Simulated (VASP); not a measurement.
# YSi2Pd2 (I4/mmm) in VASP: further runs

Runs on YSi2Pd2. Level: r2SCAN. Tasks: single point, relaxation of cell and atoms.

Everything below comes from runs of VASP 6.6.1. Logs are shortened: lines on timing, memory, paths and dates and some standing lists are left out, and cuts for length are marked.

## 1. The cell of the first run

The structure is tetragonal, space group I4/mmm (No. 139). The conventional cell has a = 4.155 Å, b = 4.155 Å, c = 9.846 Å, α = 90.00°, β = 90.00°, γ = 90.00°. Y (site symmetry 4/mmm) has 10 Si at 3.16 to 3.76 Å and 8 Pd at 3.22 Å and 4 Y at 4.16 Å within 4.2 Å. Si (site symmetry 4mm) has 1 Si at 2.33 Å and 4 Pd at 2.45 Å and 4 Y at 3.16 Å within 3.2 Å. Pd (site symmetry -4m2) has 4 Si at 2.45 Å and 4 Pd at 2.94 Å and 4 Y at 3.22 Å within 3.3 Å.

## 2. Single point, r2SCAN

The input, POSCAR:

```
YSi2Pd2
1.0
   -2.0776517022      2.0776517022      4.9232302614
    2.0776517022     -2.0776517022      4.9232302614
    2.0776517022      2.0776517022     -4.9232302614
Y Si Pd
1 2 2
Direct
    0.0000000000      0.0000000000      0.0000000000
    0.3816007172      0.3816007172      0.0000000000
    0.6183992828      0.6183992828      0.0000000000
    0.7500000000      0.2500000000      0.5000000000
    0.2500000000      0.7500000000      0.5000000000
```

The input, INCAR.step1:

```
SYSTEM = YSi2Pd2
ALGO = Normal
EDIFF = 1E-4
ENCUT = 520
GGA = PE
ISMEAR = 0
LASPH = .True.
LCHARG = .False.
LREAL = .False.
LWAVE = .True.
NBANDS = 28
NELM = 80
PREC = Accurate
SIGMA = 0.1
```

The input, INCAR.step2:

```
SYSTEM = YSi2Pd2
ALGO = Normal
EDIFF = 1E-6
ENCUT = 520
ISIF = 2
ISMEAR = 0
ISTART = 1
LASPH = .True.
LCHARG = .False.
LMIXTAU = .True.
LREAL = .False.
LWAVE = .False.
METAGGA = R2SCAN
NBANDS = 28
NELM = 80
PREC = Accurate
SIGMA = 0.1
```

The input, KPOINTS:

```
k-points
0
Gamma
  6 6 6
  0 0 0
```

Potentials or basis: VASP PAW PBE potentials, release 64 (Y_sv, Si, Pd).

Started as:

```sh
> cat potpaw_PBE.64/Y_sv/POTCAR potpaw_PBE.64/Si/POTCAR potpaw_PBE.64/Pd/POTCAR > POTCAR
> cp INCAR.step1 INCAR
> mpirun -np 1 vasp_std > vasp.out
> cp INCAR.step2 INCAR
> mpirun -np 1 vasp_std > vasp.out
```

OUTCAR:

```text
SYSTEM = YSi2Pd2
   EDIFF = 1E-6
   ENCUT = 520
   ISIF = 2
   ISMEAR = 0
   ISTART = 1
   LASPH = .True.
   LREAL = .False.
   METAGGA = R2SCAN
   NELM = 80
   PREC = Accurate

 ion  position               nearest neighbor table
   1  0.000  0.000  0.000-   3 3.16   3 3.16   3 3.16   2 3.16   3 3.16   2 3.16   2 3.16   2 3.16
                             5 3.22   4 3.22   5 3.22   4 3.22   4 3.22   4 3.22   5 3.22   5 3.22
   2  0.382  0.382  0.000-   3 2.33   5 2.45   4 2.45   4 2.45   5 2.45   1 3.16   1 3.16   1 3.16
                             1 3.16
   3  0.618  0.618  0.000-   2 2.33   4 2.45   5 2.45   4 2.45   5 2.45   1 3.16   1 3.16   1 3.16
                             1 3.16
   4  0.750  0.250  0.500-   2 2.45   3 2.45   2 2.45   3 2.45   5 2.94   5 2.94   5 2.94   5 2.94
                             1 3.22   1 3.22   1 3.22   1 3.22
   5  0.250  0.750  0.500-   2 2.45   3 2.45   2 2.45   3 2.45   4 2.94   4 2.94   4 2.94   4 2.94
                             1 3.22   1 3.22   1 3.22   1 3.22

  LATTYP: Found a body centered tetragonal cell.
 ALAT       =     4.1553034044
 C/A-ratio  =     2.3696128933

  Lattice vectors:

 A1 = (  -2.0776517022,   2.0776517022,   4.9232302614)
 A2 = (   2.0776517022,  -2.0776517022,   4.9232302614)
 A3 = (   2.0776517022,   2.0776517022,  -4.9232302614)

Analysis of symmetry for initial positions (statically):
=====================================================================
 Subroutine PRICEL returns:
 Original cell was already a primitive cell.

 Routine SETGRP: Setting up the symmetry group for a
 body centered tetragonal supercell.

 Subroutine GETGRP returns: Found 16 space group operations
 (whereof 16 operations were pure point group operations)
 out of a pool of 16 trial point group operations.

The static configuration has the point symmetry D_4h.

Analysis of symmetry for dynamics (positions and initial velocities):
=====================================================================
 Subroutine PRICEL returns:
 Original cell was already a primitive cell.

 Routine SETGRP: Setting up the symmetry group for a
 body centered tetragonal supercell.

 Subroutine GETGRP returns: Found 16 space group operations
 (whereof 16 operations were pure point group operations)
 out of a pool of 16 trial point group operations.

The dynamic configuration has the point symmetry D_4h.

 Subroutine INISYM returns: Found 16 space group operations
 (whereof 16 operations are pure point group operations),
 and found     1 'primitive' translations

----------------------------------------------------------------------------------------

                                     Primitive cell

  volume of cell :      85.0072

  direct lattice vectors                    reciprocal lattice vectors
    -2.077651702  2.077651702  4.923230261     0.000000000  0.240656314  0.101559337
     2.077651702 -2.077651702  4.923230261     0.240656314  0.000000000  0.101559337
     2.077651702  2.077651702 -4.923230261     0.240656314  0.240656314  0.000000000

  length of vectors
     5.733364579  5.733364579  5.733364579     0.261208270  0.261208270  0.340339423

  position of ions in fractional coordinates (direct lattice)
     0.000000000  0.000000000  0.000000000
     0.381600717  0.381600717  0.000000000
     0.618399283  0.618399283  0.000000000
     0.750000000  0.250000000  0.500000000
     0.250000000  0.750000000  0.500000000

  ion indices of the primitive-cell ions
   primitive index   ion index
                 1           1
                 2           2
                 3           3
                 4           4
                 5           5

----------------------------------------------------------------------------------------

 KPOINTS: k-points

Automatic generation of k-mesh.
 Grid dimensions read from file:
 generate k-points for:    6    6    6

 Generating k-lattice:

  Cartesian coordinates                     Fractional coordinates (reciprocal lattice)
     0.000000000  0.040109386  0.016926556     0.166666667 -0.000000000  0.000000000
     0.040109386  0.000000000  0.016926556    -0.000000000  0.166666667  0.000000000
     0.040109386  0.040109386  0.000000000     0.000000000  0.000000000  0.166666667

  Length of vectors
     0.043534712  0.043534712  0.056723237

  Shift w.r.t. Gamma in fractional coordinates (k-lattice)
     0.000000000  0.000000000  0.000000000

 Subroutine IBZKPT returns following result:
 ===========================================

 Found     30 irreducible k-points:

 Following reciprocal coordinates:
            Coordinates               Weight
  0.000000  0.000000  0.000000      1.000000
  0.166667 -0.000000  0.000000      8.000000
  0.333333 -0.000000  0.000000      8.000000
  0.500000  0.000000  0.000000      4.000000
  0.166667  0.166667  0.000000      8.000000
  0.333333  0.166667  0.000000     16.000000
[... 16 lines left out ...]
 -0.333333 -0.333333  0.166667      8.000000
 -0.166667 -0.333333  0.166667      8.000000
 [... further k-points ...]
   k-points           NKPTS =     30   k-points in BZ     NKDIM =     30   number of bands    NBANDS=     28
   number of dos      NEDOS =    301   number of ions     NIONS =      5
   total plane-waves  NPLWV = 110592
   dimension x,y,z NGX =    48 NGY =   48 NGZ =   48
   dimension x,y,z NGXF=    96 NGYF=   96 NGZF=   96
   ions per type =               1   2   2
   NGX,Y,Z   is equivalent  to a cutoff of  13.92, 13.92, 13.92 a.u.
   NGXF,Y,Z  is equivalent  to a cutoff of  27.84, 27.84, 27.84 a.u.
 SYSTEM =  YSi2Pd2
   PREC   = accura    normal or accurate (medium, high low for compatibility)
   ISTART =      1    job   : 0-new  1-cont  2-samecut
   ICHARG =      0    charge: 1-file 2-atom 10-const
   ISPIN  =      1    spin polarized calculation?
   LNONCOLLINEAR =      F non collinear calculations
   LSORBIT =      F    spin-orbit coupling
   LASPH  =      T    aspherical Exc in radial PAW
   ENCUT  =  520.0 eV  38.22 Ry    6.18 a.u.  10.66 10.66 10.66*2*pi/ulx,y,z
   NELM   =     80;   NELMIN=  2; NELMDL=  0     # of ELM steps
   EDIFF  = 0.1E-05   stopping-criterion for ELM
   LREAL  =      F    real-space projection
   EDIFFG = 0.1E-04   stopping-criterion for IOM
   NSW    =      0    number of steps for IOM
   IBRION =     -1    ionic relax: 0-MD 1-quasi-New 2-CG
   NFREE  =      0    steps in history (QN), initial steepest desc. (CG)
   ISIF   =      2    stress and relaxation
   ISYM   =      2    0-nonsym 1-usesym 2-fastsym
   POTIM  = 0.5000    time-step for ionic-motion
   TEBEG  =    0.0;   TEEND  =   0.0 temperature during run
   PSTRESS=    0.0 pullay stress
   NELECT =      39.0000    total number of electrons
   NUPDOWN=      -1.0000    fix difference up-down
   EMIN   =  10.00;   EMAX   =-10.00  energy-range for DOS
   EFERMI =   0.00;   METHOD = LEGACY
   ISMEAR =     0;   SIGMA  =   0.10  broadening in eV -4-tet -1-fermi 0-gaus
   EFERMI_NEDOS =   21; number of points for ismear=-14 and -15
   IALGO  =     38    algorithm
   IMIX   =      4    mixing-type and parameters
     AMIX     =   0.40;   BMIX     =  1.00
     AMIX_MAG =   1.60;   BMIX_MAG =  1.00
  volume/ion in A,a.u.               =      17.00       114.73
  Fermi-wavevector in a.u.,A,eV,Ry     =   1.262635  2.386034 21.691049  1.594247
  Thomas-Fermi vector in A             =   2.396033
   LORBIT       =      0    0 simple, 1 ext, 2 COOP (PROOUT), +10 PAW based schemes
   METAGGA = R2SCAN    functional components
   LHFCALC =     F    Hartree Fock is set to
   AEXX    =    0.0000 exact exchange contribution
   IVDW    =     0    specifies the selected vdW correction
   LEPSILON=     F    determine dielectric tensor
   LRPA    =     F    only Hartree local field effects (RPA)
 non-spin polarized calculation
 Gauss-broadening in eV      SIGMA  =   0.10
  energy-cutoff  :      520.00
  volume of cell :       85.01
 maximum number of plane-waves:      2307
 NGX is ok and might be reduce to    48
   NGX = 21   NGY = 21   NGZ = 21

 number of electron      38.9999999 magnetization

 Free energy of the ion-electron system (eV)
  ---------------------------------------------------
  ext. energy  EPLUGINS =         0.00000000
  ---------------------------------------------------
  free energy    TOTEN  =       -88.66929206 eV

  energy without entropy =      -88.65539781  energy(sigma->0) =      -88.66234493

 E-fermi :   8.2151     XC(G=0): -12.3286

 val. band max:        8.1696085346   @ k =  -0.3333   0.5000   0.1667
 cond. band min:       8.3093027894   @ k =  -0.1667   0.1667   0.0000
 fundamental gap:      0.1396942548
 Fermi energy:         8.2151297559

 k-point     1 :       0.0000    0.0000    0.0000
  band No.  band energies     occupation
      1     -35.9310      2.00000
      2     -15.2997      2.00000
      3     -15.2375      2.00000
      4     -15.2375      2.00000
      5      -3.0618      2.00000
      6       0.2138      2.00000
[... 20 lines left out ...]
     27      13.9265      0.00000
     28      13.9265      0.00000

 k-point     2 :       0.1667   -0.0000    0.0000
  band No.  band energies     occupation
      1     -35.9301      2.00000
      2     -15.2987      2.00000
      3     -15.2609      2.00000
      4     -15.2347      2.00000
      5      -2.7998      2.00000
      6       0.1834      2.00000
[... 20 lines left out ...]
     27      13.6133      0.00000
     28      13.8405      0.00000

 k-point     3 :       0.3333   -0.0000    0.0000
  band No.  band energies     occupation
      1     -35.9282      2.00000
      2     -15.3075      2.00000
      3     -15.2960      2.00000
      4     -15.2291      2.00000
      5      -2.1643      2.00000
      6       0.0644      2.00000
[... 616 lines left out ...]
      3     -15.2583      2.00000
      4     -15.2551      2.00000
      5      -2.1332      2.00000
      6      -0.5465      2.00000
[... 20 lines left out ...]
     27      14.0643      0.00000
     28      14.3531      0.00000

 k-point    24 :      -0.1667   -0.3333    0.1667
  band No.  band energies     occupation
      1     -35.9300      2.00000
      2     -15.3039      2.00000
      3     -15.2602      2.00000
      4     -15.2342      2.00000
      5      -2.5072      2.00000
      6      -0.3567      2.00000
[... 20 lines left out ...]
     27      13.2848      0.00000
     28      14.2962      0.00000

 [... further k-points ...]

------------------------ aborting loop because EDIFF is reached ----------------------------------------

  FORCE on cell =-STRESS in cart. coord.  units (eV):
  Direction    XX          YY          ZZ          XY          YZ          ZX
  --------------------------------------------------------------------------------------
  -------------------------------------------------------------------------------------
  Total        0.1440474      0.1440474      0.1197591      0.0000000      0.0000000      0.0000000
  in kB        2.7149402      2.7149402      2.2571667      0.0000000      0.0000000      0.0000000
  external PRESSURE =       2.5623491 kB  Pullay stress =       0.0000000 kB

 VOLUME and BASIS-vectors are now :
 -----------------------------------------------------------------------------
  energy-cutoff  :      520.00
  volume of cell :       85.01
      direct lattice vectors                 reciprocal lattice vectors
    -2.077651702  2.077651702  4.923230261     0.000000000  0.240656314  0.101559337
     2.077651702 -2.077651702  4.923230261     0.240656314  0.000000000  0.101559337
     2.077651702  2.077651702 -4.923230261     0.240656314  0.240656314  0.000000000

 POSITION                                       TOTAL-FORCE (eV/Angst)
 -----------------------------------------------------------------------------------
      0.00000      0.00000      0.00000         0.000000      0.000000      0.000000
      0.00000      0.00000      3.75742        -0.000000     -0.000000      0.044707
      0.00000      0.00000      6.08904        -0.000000     -0.000000     -0.044707
      0.00000      2.07765      2.46162         0.000000      0.000000      0.000000
      2.07765      0.00000      2.46162         0.000000      0.000000      0.000000
 -----------------------------------------------------------------------------------
    total drift:                                0.000000     -0.000000      0.000000

  FREE ENERGIE OF THE ION-ELECTRON SYSTEM (eV)
  ---------------------------------------------------
  free  energy   TOTEN  =       -88.6692920598 eV

  energy  without entropy=      -88.6553978089  energy(sigma->0) =      -88.66234493
```

It took 3.7 min on 1 thread of Intel Xeon 6975P-C (Granite Rapids), shared host; peak memory 0.43 GiB.

What came out:

```yaml
Free_energy: -88.6693 eV
Pressure: 0.3 GPa
Largest_force: 0.045 eV/Å
Band_gap_on_the_k_mesh: zero (an odd number of electrons rules out a gap without spin polarisation)
```

Forces on the atoms (eV/Å):
```
Y    0.000  0.000  0.000
Si   0.000  0.000  0.045
Si   0.000  0.000 -0.045
Pd   0.000  0.000  0.000
Pd   0.000  0.000  0.000
```

Caveat: the PAW data sets were made with another functional, which shifts forces and pressure a little.

(Part 1 of 2 ends here.)

The gap in the log of VASP goes by the Fermi energy; the results here count the filled bands.